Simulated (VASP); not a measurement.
# Ge2Sb2Te5 (C2/m) in VASP: single point with PBE

Aim: the single point of Ge2Sb2Te5 with PBE.

Program: VASP 6.6.1. These are calculated values, not measurements. Logs are shortened: lines on timing, memory, paths and dates and some standing lists are left out, and cuts for length are marked.

### Step 1. The cell of the first run

The structure is monoclinic, space group C2/m (No. 12). The conventional cell has a = 7.438 Å, b = 4.466 Å, c = 17.101 Å, α = 90.00°, β = 90.00°, γ = 90.00°. Within 3.9 Å of Ge (site symmetry m) lie 6 Te at 2.99 to 3.06 Å. Sb (site symmetry m) has 6 Te at 3.01 to 3.23 Å within 4.0 Å. Te (site symmetry 2/m) has 6 Ge at 3.02 to 3.06 Å and 12 Te at 4.15 to 4.47 Å within 4.5 Å. Te (site symmetry m) has 3 Ge at 2.99 to 3.03 Å and 3 Sb at 3.21 to 3.23 Å within 3.9 Å. Within 4.1 Å of Te (site symmetry m) lie 3 Sb at 3.01 to 3.04 Å and 3 Te at 3.84 to 4.03 Å.

### Step 2. Single point, PBE (uniaxial x strain +4.0%)

File INCAR:

```
SYSTEM = Ge2Sb2Te5
PREC     = Accurate       ! precision mode
ENCUT    = 520            ! plane-wave cutoff, eV
EDIFF    = 1E-6           ! SCF threshold, eV
ISMEAR   = 0              ! smearing method
SIGMA    = 0.01           ! smearing width, eV
LREAL    = .FALSE.        ! projectors in reciprocal space
LASPH    = .TRUE.         ! aspherical terms in the spheres
NELM     = 100            ! most SCF steps
ALGO     = Normal         ! electronic algorithm
ISIF     = 2              ! what is computed and relaxed
LWAVE    = .FALSE.        ! write WAVECAR
LCHARG   = .FALSE.        ! write CHGCAR
GGA      = PE             ! functional
NBANDS   = 44             ! bands
KPAR     = 4
```

File KPOINTS:

```
Automatic mesh
0
G
  6 6 2
  0 0 0
```

File POSCAR:

```
Ge2Sb2Te5
1.0
    4.4658270018      0.0000000000      0.0000000000
   -2.2329135009      3.7187688774      0.0000000000
    0.0000000000      0.0000000000     17.1013460000
Ge Sb Te
2 2 5
Direct
    0.3353662307      0.6707324614      0.9003796664
    0.6646337693      0.3292675386      0.0996203336
    0.0079278291      0.0158556581      0.6870163505
   -0.0079278291     -0.0158556581      0.3129836495
    0.0000000000      0.0000000000      0.0000000000
    0.6704181848      0.3408363695      0.8040275366
    0.3295818152      0.6591636305      0.1959724634
    0.3439367183      0.6878734365      0.5893006127
    0.6560632817      0.3121265635      0.4106993873
```

Potentials or basis: VASP PAW PBE potentials, release 64 (Ge_d, Sb, Te).

The run is started by

```bash
> cat potpaw_PBE.64/Ge_d/POTCAR potpaw_PBE.64/Sb/POTCAR potpaw_PBE.64/Te/POTCAR > POTCAR
> mpirun -np 4 vasp_std > vasp.out
```

OUTCAR:

```text
SYSTEM = Ge2Sb2Te5
   PREC = Accurate
   ENCUT = 520
   EDIFF = 1E-6
   ISMEAR = 0
   LREAL = .FALSE.
   LASPH = .TRUE.
   NELM = 100
   ISIF = 2
   GGA = PE

 ion  position               nearest neighbor table
   1  0.335  0.671  0.900-   6 2.99   5 3.02   6 3.03   6 3.03   5 3.06   5 3.06
   2  0.665  0.329  0.100-   7 2.99   5 3.02   7 3.03   7 3.03   5 3.06   5 3.06
   3  0.008  0.016  0.687-   8 3.01   8 3.04   8 3.04   6 3.21   6 3.23   6 3.23
   4  0.992  0.984  0.313-   9 3.01   9 3.04   9 3.04   7 3.21   7 3.23   7 3.23
   5  0.000  0.000  0.000-   1 3.02   2 3.02   1 3.06   2 3.06   2 3.06   1 3.06
   6  0.670  0.341  0.804-   1 2.99   1 3.03   1 3.03   3 3.21   3 3.23   3 3.23
   7  0.330  0.659  0.196-   2 2.99   2 3.03   2 3.03   4 3.21   4 3.23   4 3.23
   8  0.344  0.688  0.589-   3 3.01   3 3.04   3 3.04
   9  0.656  0.312  0.411-   4 3.01   4 3.04   4 3.04

  Warning from LATTYP: Monoclinic adjustment (A1->A3, A2->A1, A3->A2)!
  LATTYP: Found a base centered orthorhombic cell.
 ALAT       =     4.4658270018
 B/A-ratio  =     1.6654334688
 C/A-ratio  =     3.8293794169

  Lattice vectors:

 A1 = (   2.2329135009,  -3.7187688774,   0.0000000000)
 A2 = (   2.2329135009,   3.7187688774,   0.0000000000)
 A3 = (   0.0000000000,   0.0000000000,  17.1013460000)

Analysis of symmetry for initial positions (statically):
=====================================================================
 Subroutine PRICEL returns:
 Original cell was already a primitive cell.

 Routine SETGRP: Setting up the symmetry group for a
 base centered orthorhombic supercell.

 Subroutine GETGRP returns: Found  4 space group operations
 (whereof  4 operations were pure point group operations)
 out of a pool of  8 trial point group operations.

The static configuration has the point symmetry C_2h.

Analysis of symmetry for dynamics (positions and initial velocities):
=====================================================================
 Subroutine PRICEL returns:
 Original cell was already a primitive cell.

 Routine SETGRP: Setting up the symmetry group for a
 base centered orthorhombic supercell.

 Subroutine GETGRP returns: Found  4 space group operations
 (whereof  4 operations were pure point group operations)
 out of a pool of  8 trial point group operations.

The dynamic configuration has the point symmetry C_2h.

 Subroutine INISYM returns: Found  4 space group operations
 (whereof  4 operations are pure point group operations),
 and found     1 'primitive' translations

----------------------------------------------------------------------------------------

                                     Primitive cell

  volume of cell :     284.0085

  direct lattice vectors                    reciprocal lattice vectors
     4.465827002  0.000000000  0.000000000     0.223922691  0.134453099  0.000000000
    -2.232913501  3.718768877  0.000000000     0.000000000  0.268906198  0.000000000
     0.000000000  0.000000000 17.101346000     0.000000000  0.000000000  0.058474929

  length of vectors
     4.465827002  4.337642755 17.101346000     0.261187686  0.268906198  0.058474929

  position of ions in fractional coordinates (direct lattice)
     0.335366231  0.670732461  0.900379666
     0.664633769  0.329267539  0.099620334
     0.007927829  0.015855658  0.687016351
     0.992072171  0.984144342  0.312983649
     0.000000000  0.000000000  0.000000000
     0.670418185  0.340836370  0.804027537
     0.329581815  0.659163630  0.195972463
     0.343936718  0.687873436  0.589300613
     0.656063282  0.312126564  0.410699387

  ion indices of the primitive-cell ions
   primitive index   ion index
                 1           1
                 2           2
                 3           3
                 4           4
                 5           5
                 6           6
                 7           7
                 8           8
                 9           9

----------------------------------------------------------------------------------------

 KPOINTS: Automatic mesh

Automatic generation of k-mesh.
 Grid dimensions read from file:
 generate k-points for:    6    6    2

 Generating k-lattice:

  Cartesian coordinates                     Fractional coordinates (reciprocal lattice)
     0.037320449  0.022408850  0.000000000     0.166666667  0.000000000  0.000000000
     0.000000000  0.044817700  0.000000000     0.000000000  0.166666667  0.000000000
     0.000000000  0.000000000  0.029237465     0.000000000  0.000000000  0.500000000

  Length of vectors
     0.043531281  0.044817700  0.029237465

  Shift w.r.t. Gamma in fractional coordinates (k-lattice)
     0.000000000  0.000000000  0.000000000

 Subroutine IBZKPT returns following result:
 ===========================================

 Found     26 irreducible k-points:

 Following reciprocal coordinates:
            Coordinates               Weight
  0.000000  0.000000  0.000000      1.000000
  0.166667  0.000000  0.000000      4.000000
  0.333333 -0.000000  0.000000      4.000000
  0.500000  0.000000  0.000000      2.000000
  0.000000  0.166667  0.000000      2.000000
  0.166667  0.166667  0.000000      4.000000
[... 16 lines left out ...]
  0.000000  0.333333  0.500000      2.000000
  0.166667  0.333333  0.500000      4.000000
 [... further k-points ...]
   k-points           NKPTS =     26   k-points in BZ     NKDIM =     26   number of bands    NBANDS=     44
   number of dos      NEDOS =    301   number of ions     NIONS =      9
   total plane-waves  NPLWV = 147456
   dimension x,y,z NGX =    36 NGY =   32 NGZ =  128
   dimension x,y,z NGXF=    72 NGYF=   64 NGZF=  256
   ions per type =               2   2   5
   NGX,Y,Z   is equivalent  to a cutoff of  13.40, 12.26, 12.44 a.u.
   NGXF,Y,Z  is equivalent  to a cutoff of  26.80, 24.53, 24.89 a.u.
 SYSTEM =  Ge2Sb2Te5
   PREC   = accura    normal or accurate (medium, high low for compatibility)
   ISTART =      0    job   : 0-new  1-cont  2-samecut
   ICHARG =      2    charge: 1-file 2-atom 10-const
   ISPIN  =      1    spin polarized calculation?
   LNONCOLLINEAR =      F non collinear calculations
   LSORBIT =      F    spin-orbit coupling
   LASPH  =      T    aspherical Exc in radial PAW
   ENCUT  =  520.0 eV  38.22 Ry    6.18 a.u.   8.30  8.07 31.80*2*pi/ulx,y,z
   NELM   =    100;   NELMIN=  2; NELMDL= -5     # of ELM steps
   EDIFF  = 0.1E-05   stopping-criterion for ELM
   LREAL  =      F    real-space projection
   EDIFFG = 0.1E-04   stopping-criterion for IOM
   NSW    =      0    number of steps for IOM
   IBRION =     -1    ionic relax: 0-MD 1-quasi-New 2-CG
   NFREE  =      0    steps in history (QN), initial steepest desc. (CG)
   ISIF   =      2    stress and relaxation
   ISYM   =      2    0-nonsym 1-usesym 2-fastsym
   POTIM  = 0.5000    time-step for ionic-motion
   TEBEG  =    0.0;   TEEND  =   0.0 temperature during run
   PSTRESS=    0.0 pullay stress
   NELECT =      68.0000    total number of electrons
   NUPDOWN=      -1.0000    fix difference up-down
   EMIN   =  10.00;   EMAX   =-10.00  energy-range for DOS
   EFERMI =   0.00;   METHOD = LEGACY
   ISMEAR =     0;   SIGMA  =   0.01  broadening in eV -4-tet -1-fermi 0-gaus
   EFERMI_NEDOS =   21; number of points for ismear=-14 and -15
   IALGO  =     38    algorithm
   IMIX   =      4    mixing-type and parameters
     AMIX     =   0.40;   BMIX     =  1.00
     AMIX_MAG =   1.60;   BMIX_MAG =  1.00
  volume/ion in A,a.u.               =      31.56       212.95
  Fermi-wavevector in a.u.,A,eV,Ry     =   1.016562  1.921024 14.060246  1.033399
  Thomas-Fermi vector in A             =   2.149913
   LORBIT       =      0    0 simple, 1 ext, 2 COOP (PROOUT), +10 PAW based schemes
   GGA     = PE    functional components
   LHFCALC =     F    Hartree Fock is set to
   AEXX    =    0.0000 exact exchange contribution
   IVDW    =     0    specifies the selected vdW correction
   LEPSILON=     F    determine dielectric tensor
   LRPA    =     F    only Hartree local field effects (RPA)
 non-spin polarized calculation
 Gauss-broadening in eV      SIGMA  =   0.01
  energy-cutoff  :      520.00
  volume of cell :      284.01
 maximum number of plane-waves:      7694
 NGX is ok and might be reduce to    36
   NGX = 17   NGY = 17   NGZ = 63

 number of electron      68.0000021 magnetization

 Free energy of the ion-electron system (eV)
  ---------------------------------------------------
  ext. energy  EPLUGINS =         0.00000000
  ---------------------------------------------------
  free energy    TOTEN  =       -33.91856121 eV

  energy without entropy =      -33.91856121  energy(sigma->0) =      -33.91856121

 E-fermi :   5.6354     XC(G=0):  -9.2290

 val. band max:        5.5070218970   @ k =   0.0000   0.0000   0.0000
 cond. band min:       5.7998640046   @ k =   0.0000   0.0000   0.0000
 fundamental gap:      0.2928421076
 Fermi energy:         5.6354045947

 k-point     1 :       0.0000    0.0000    0.0000
  band No.  band energies     occupation
      1     -19.2142      2.00000
      2     -19.2136      2.00000
      3     -19.2102      2.00000
      4     -19.2095      2.00000
      5     -19.2070      2.00000
      6     -19.2064      2.00000
[... 36 lines left out ...]
     43       7.4494      0.00000
     44       8.2127      0.00000

 k-point     2 :       0.1667    0.0000    0.0000
  band No.  band energies     occupation
      1     -19.2145      2.00000
      2     -19.2138      2.00000
      3     -19.2101      2.00000
      4     -19.2092      2.00000
      5     -19.2070      2.00000
      6     -19.2065      2.00000
[... 36 lines left out ...]
     43       8.1847      0.00000
     44       8.6289      0.00000

 k-point     3 :       0.3333   -0.0000    0.0000
  band No.  band energies     occupation
      1     -19.2152      2.00000
      2     -19.2143      2.00000
      3     -19.2100      2.00000
      4     -19.2087      2.00000
      5     -19.2069      2.00000
      6     -19.2064      2.00000
[... 976 lines left out ...]
     43       9.0284      0.00000
     44       9.2221      0.00000

 k-point    24 :       0.1667    0.3333    0.5000
  band No.  band energies     occupation
      1     -19.2144      2.00000
      2     -19.2132      2.00000
      3     -19.2106      2.00000
      4     -19.2092      2.00000
      5     -19.2088      2.00000
      6     -19.2076      2.00000
[... 36 lines left out ...]
     43       9.2742      0.00000
     44       9.7886      0.00000

 [... further k-points ...]
[... 5 lines left out ...]
  --------------------------------------------------------------------------------------
  -------------------------------------------------------------------------------------
  Total       -4.3139309     -0.3115506      0.5522248      0.0000000     -0.6159784      0.0000000
  in kB      -24.3361789     -1.7575503      3.1152660      0.0000000     -3.4749188      0.0000000
  external PRESSURE =      -7.6594877 kB  Pullay stress =       0.0000000 kB

 VOLUME and BASIS-vectors are now :
 -----------------------------------------------------------------------------
  energy-cutoff  :      520.00
  volume of cell :      284.01
      direct lattice vectors                 reciprocal lattice vectors
     4.465827002  0.000000000  0.000000000     0.223922691  0.134453099  0.000000000
    -2.232913501  3.718768877  0.000000000     0.000000000  0.268906198  0.000000000
     0.000000000  0.000000000 17.101346000     0.000000000  0.000000000  0.058474929

 POSITION                                       TOTAL-FORCE (eV/Angst)
 -----------------------------------------------------------------------------------
     -0.00000      2.49430     15.39770        -0.000000      0.002659     -0.005120
      2.23291      1.22447      1.70364         0.000000     -0.002659      0.005120
      0.00000      0.05896     11.74890         0.000000      0.008686      0.014132
      2.23291      3.65981      5.35244         0.000000     -0.008686     -0.014132
      0.00000      0.00000      0.00000        -0.000000      0.000000      0.000000
      2.23291      1.26749     13.74995         0.000000     -0.005926     -0.015865
     -0.00000      2.45128      3.35139        -0.000000      0.005926      0.015865
      0.00000      2.55804     10.07783         0.000000     -0.000913     -0.000903
      2.23291      1.16073      7.02351        -0.000000      0.000913      0.000903
 -----------------------------------------------------------------------------------
    total drift:                                0.000000      0.000000      0.000000

  FREE ENERGIE OF THE ION-ELECTRON SYSTEM (eV)
  ---------------------------------------------------
  free  energy   TOTEN  =       -33.9185612131 eV

  energy  without entropy=      -33.9185612131  energy(sigma->0) =      -33.91856121
```

Wall time 2.3 min (4 MPI ranks of Intel Xeon Platinum 8488C (Sapphire Rapids), shared host); peak memory 0.59 GiB.

Results:

```
Free energy            : -33.9186 eV
Pressure               : -0.8 GPa
Largest force          : 0.017 eV/Å
Band gap on the k mesh : 0.29 eV
```

Forces in eV/Å, atoms in the order of the input:
```
Ge   0.000  0.003 -0.005
Ge   0.000 -0.003  0.005
Sb   0.000  0.009  0.014
Sb   0.000 -0.009 -0.014
Te   0.000  0.000  0.000
Te   0.000 -0.006 -0.016
Te   0.000  0.006  0.016
Te   0.000 -0.001 -0.001
Te   0.000  0.001  0.001
```

Levels at points of the mesh, in eV from the valence-band top:
```csv
k point,band 32,band 33,band 34,band 35,band 36,band 37
"(0.00, 0.00, 0.00)",-0.98,-0.60,0.00,0.29,0.43,0.66
"(0.50, 0.00, 0.00)",-1.09,-1.03,-0.43,1.01,1.24,1.34
"(0.00, 0.50, 0.00)",-1.34,-1.27,-0.54,0.84,1.04,1.13
"(0.00, 0.00, 0.50)",-1.04,-0.55,-0.08,0.42,0.54,0.70
"(0.50, 0.00, 0.50)",-1.21,-0.97,-0.30,0.71,1.03,1.92
"(0.00, 0.50, 0.50)",-1.33,-1.18,-0.56,0.39,0.81,1.61
```

Caveat: the cell differs from its parent crystal (uniaxial x strain +4.0%); spin-orbit coupling is left out, which moves the levels of the heavy elements; this functional lacks dispersion, which binds layers or chains, so the pressure and a relaxed spacing across them are unreliable. A k mesh can miss the band edges.
